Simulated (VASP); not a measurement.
# Mn3Sn: magnetic orders, part 3 of 3

Aim: compare collinear orders of Mn3Sn. The start is a cell from a database of measured crystal structures.

VASP 6.6.1, plane waves and PAW; the level of theory is named at each step.

Still holding for the runs below: The k-mesh is coarse for a metal.

So far. Step 5 (Magnetic order, start order AFM 3, signs +++---): The largest moment at the end is 3.10 μB, and the moments of the cell sum to 0.00 μB. Step 6 (Magnetic order, start order ferri 4, signs ++-++-): The largest moment at the end is 3.39 μB, and the moments of the cell sum to 4.67 μB.

### Step 8. No spin polarisation

This step: PBE, no spin polarisation; plane waves and PAW (Sn, Mn) (VASP 6.6.1).

A run without spin shows what magnetism as such gains.

File INCAR:

```
SYSTEM = Mn3Sn
PREC = Normal
ENCUT = 350
EDIFF = 1E-06
NELM = 150
ISMEAR = 1
SIGMA = 0.1
LREAL = .FALSE.
ALGO = Normal
GGA = PE
NBANDS = 33
LASPH = .TRUE.
LORBIT = 11
LWAVE = .FALSE.
LCHARG = .FALSE.
AMIX = 0.2
BMIX = 1E-04
AMIX_MAG = 0.8
BMIX_MAG = 1E-04
```

File POSCAR:

```
Mn3Sn
1.0
    5.6700000000      0.0000000000      0.0000000000
   -2.8350000000      4.9103640395      0.0000000000
    0.0000000000      0.0000000000      4.5300000000
Sn Mn
2 6
Direct
    0.6666666667      0.3333333333      0.7500000000
    0.3333333333      0.6666666667      0.2500000000
    0.6659999999      0.8330000000      0.7500000000
    0.8330000000      0.1670000001      0.2500000000
    0.1670000001      0.3340000001      0.7500000000
    0.3340000001      0.1670000001      0.2500000000
    0.1670000001      0.8330000000      0.7500000000
    0.8330000000      0.6659999999      0.2500000000
```

File KPOINTS:

```
Automatic mesh
0
Gamma
4 4 4
0 0 0
```

PAW data sets: Sn and Mn (PBE family, release 64).

Started as:

```
> mpirun -np 1 vasp_std
```

Log:

```text
[... set-up lines as in an earlier step ...]
 entering main loop
       N       E                     dE             d eps       ncg     rms          rms(c)
DAV:   1     0.331946680574E+03    0.33195E+03   -0.14643E+04   792   0.120E+03
DAV:   2    -0.297988169235E+02   -0.36175E+03   -0.34838E+03   792   0.379E+02
DAV:   3    -0.628483687706E+02   -0.33050E+02   -0.29910E+02  1381   0.121E+02
DAV:   4    -0.659491908132E+02   -0.31008E+01   -0.28490E+01  1335   0.401E+01
DAV:   5    -0.661908543963E+02   -0.24166E+00   -0.22719E+00  1351   0.939E+00    0.248E+01
DAV:   6    -0.569426856464E+02    0.92482E+01   -0.57267E+01  1230   0.751E+01    0.546E+00
DAV:   7    -0.566580239744E+02    0.28466E+00   -0.18152E+00  1376   0.102E+01    0.377E+00
DAV:   8    -0.564436653253E+02    0.21436E+00   -0.52759E-01  1119   0.309E+00    0.198E+00
DAV:   9    -0.564027748408E+02    0.40890E-01   -0.15340E-01  1231   0.316E+00    0.757E-01
DAV:  10    -0.563985816357E+02    0.41932E-02   -0.96701E-03  1271   0.848E-01    0.457E-01
DAV:  11    -0.563959469903E+02    0.26346E-02   -0.12838E-02  1208   0.131E+00    0.135E-01
DAV:  12    -0.563956929162E+02    0.25407E-03   -0.15901E-03  1295   0.300E-01    0.492E-02
DAV:  13    -0.563957075461E+02   -0.14630E-04   -0.14686E-04  1408   0.853E-02    0.235E-02
DAV:  14    -0.563957113634E+02   -0.38174E-05   -0.37465E-05  1168   0.404E-02    0.164E-02
DAV:  15    -0.563957124460E+02   -0.10825E-05   -0.16503E-05  1288   0.369E-02    0.389E-03
DAV:  16    -0.563957119674E+02    0.47856E-06   -0.65866E-07   632   0.886E-03
   1 F= -.56395712E+02 E0= -.56394824E+02  d E =-.266524E-02
```

Elapsed: 34 s, on 1 MPI rank of Intel Xeon Platinum 8259CL at 2.50GHz (Skylake/Cascade Lake), shared host; peak memory 0.16 GiB.

Parts of OUTCAR (step 8):

```text
   k-points           NKPTS =     12   k-points in BZ     NKDIM =     12   number of bands    NBANDS=     33

   NELECT =      50.0000    total number of electrons

 E-fermi :   5.6433

 k-point     1 :       0.0000    0.0000    0.0000
  band No.  band energies     occupation
    ...
     19       4.8255      2.00000
     20       4.8866      2.00000
     21       4.8866      2.00000
     22       5.5923      1.75090
     23       5.5923      1.75088
     24       5.6949      0.24232
     25       5.6949      0.24230
     26       5.8899     -0.00268
     27       5.8899     -0.00268
     28       5.9156     -0.00081
    ...

  Total      -19.9099262    -19.9099262    -18.2773271      0.0000000      0.0000000      0.0000000
  in kB     -252.9212279   -252.9212279   -232.1818760      0.0000000      0.0000000      0.0000000
  external PRESSURE =    -246.0081106 kB  Pullay stress =       0.0000000 kB

 POSITION                                       TOTAL-FORCE (eV/Angst)
 -----------------------------------------------------------------------------------
      2.83500      1.63679      3.39750         0.000000     -0.000000      0.000000
     -0.00000      3.27358      1.13250         0.000000     -0.000000      0.000000
      1.41466      4.09033      3.39750         0.487658      0.281549      0.000000
      4.24966      0.82003      1.13250         0.487658     -0.281549     -0.000000
      0.00000      1.64006      3.39750         0.000000     -0.563099     -0.000000
      1.42034      0.82003      1.13250        -0.487658     -0.281549     -0.000000
     -1.41466      4.09033      3.39750        -0.487658      0.281549      0.000000
      2.83500      3.27030      1.13250         0.000000      0.563099      0.000000
 -----------------------------------------------------------------------------------
    total drift:                               -0.000000     -0.000000      0.000000

  FREE ENERGIE OF THE ION-ELECTRON SYSTEM (eV)
  ---------------------------------------------------
  free  energy   TOTEN  =       -56.3957119674 eV

  energy  without entropy=      -56.3930467230  energy(sigma->0) =      -56.39482355

[... 8 parts as in an earlier step ...]

[... 8 further parts left out ...]
```

This run has no spin polarisation, so a moment on Mn, if there is one, isn't seen.

This step gave:

* electronic cycles: 16
* free energy (TOTEN): -56.3957 eV
* energy at zero smearing: -56.3948 eV
* Fermi energy: 5.643 eV

Force by atom:

```
atom  x (eV/Å)  y (eV/Å)  z (eV/Å)   size
 Sn1     0.000     0.000     0.000  0.000
 Sn2     0.000     0.000     0.000  0.000
 Mn3     0.488     0.282     0.000  0.563
 Mn4     0.488    -0.282     0.000  0.563
 Mn5     0.000    -0.563     0.000  0.563
 Mn6    -0.488    -0.282     0.000  0.563
 Mn7    -0.488     0.282     0.000  0.563
 Mn8     0.000     0.563     0.000  0.563
```

Energy at zero smearing: -56.39482 eV.

### Step 9. Summary

This step: collinear magnetic orders, PBE; plane waves and PAW (VASP 6.6.1).

This step runs nothing: it gathers the runs above.

This step gave:

| Property | Result |
| --- | --- |
| mean moment in the lowest run | 3.034 μB |

Orders, by row:

| order | signs | energy above the lowest (meV/magnetic atom) | total moment (μB) | mean moment on carriers (μB) | gap on the mesh (eV) | signs at the end, of the atoms given a moment |
| --- | --- | --- | --- | --- | --- | --- |
| fm | ++++++ | 61.79 | 18.98 | 3.115 | 0 | ++++++ |
| afm 1 | ++-+-- | 35.73 | 0 | 3.031 | 0 | ++-+-- |
| afm 2 | +-+-+- | 60.18 | 0 | 2.927 | 0 | +-+-+- |
| afm 3 | +++--- | 118.3 | 0 | 2.998 | 0 | +++--- |
| ferri 4 | ++-++- | 0 | 4.668 | 3.034 | 0 | ++-++- |
| nm |  | 653.8 | 0 | 0 | 0 | - |

### Step 10. What came out

```yaml
mean_moment_in_the_lowest_run: 3.03 μB
```

In words: The lowest run started as ferri 4 and holds 3.03 μB on average over the atoms that were given a moment; the next state, from afm 1, lies 35.7 meV a magnetic atom higher. It ends with the signs ++-++- and a net moment of 4.67 μB a cell: opposed moments that don't cancel. The cell was not relaxed for each state; the pressures of the magnetic ones run from -6.6 to -3.5 GPa, which can move the order. No couplings are given: pair constants of the nearest shells miss the energies by 19 meV a magnetic atom. On this k mesh the moments and energy differences of a metal are not converged, and no denser mesh was tried, so the order found is tentative. No other collinear orders were tried, and their comparison leaves spin-orbit coupling out.

[Lines on the potential files, build, host, timing and source positions are cut from VASP's logs without a mark.]

[Logs are printed without paths, hosts, clocks, repeated set-up lines and the standing remarks that a program may print on its own settings, such as how far it seeks lower states.]

[Hosts, paths, dates, database ids (printed as entryN), source tags and the programs' standing remarks are cut or masked in the printed files.]

[In band tables of VASP the shares of atoms and orbitals are scaled to a sum of 1 inside the atoms' spheres.]

[Runs that stopped without an error message from VASP are left out.]
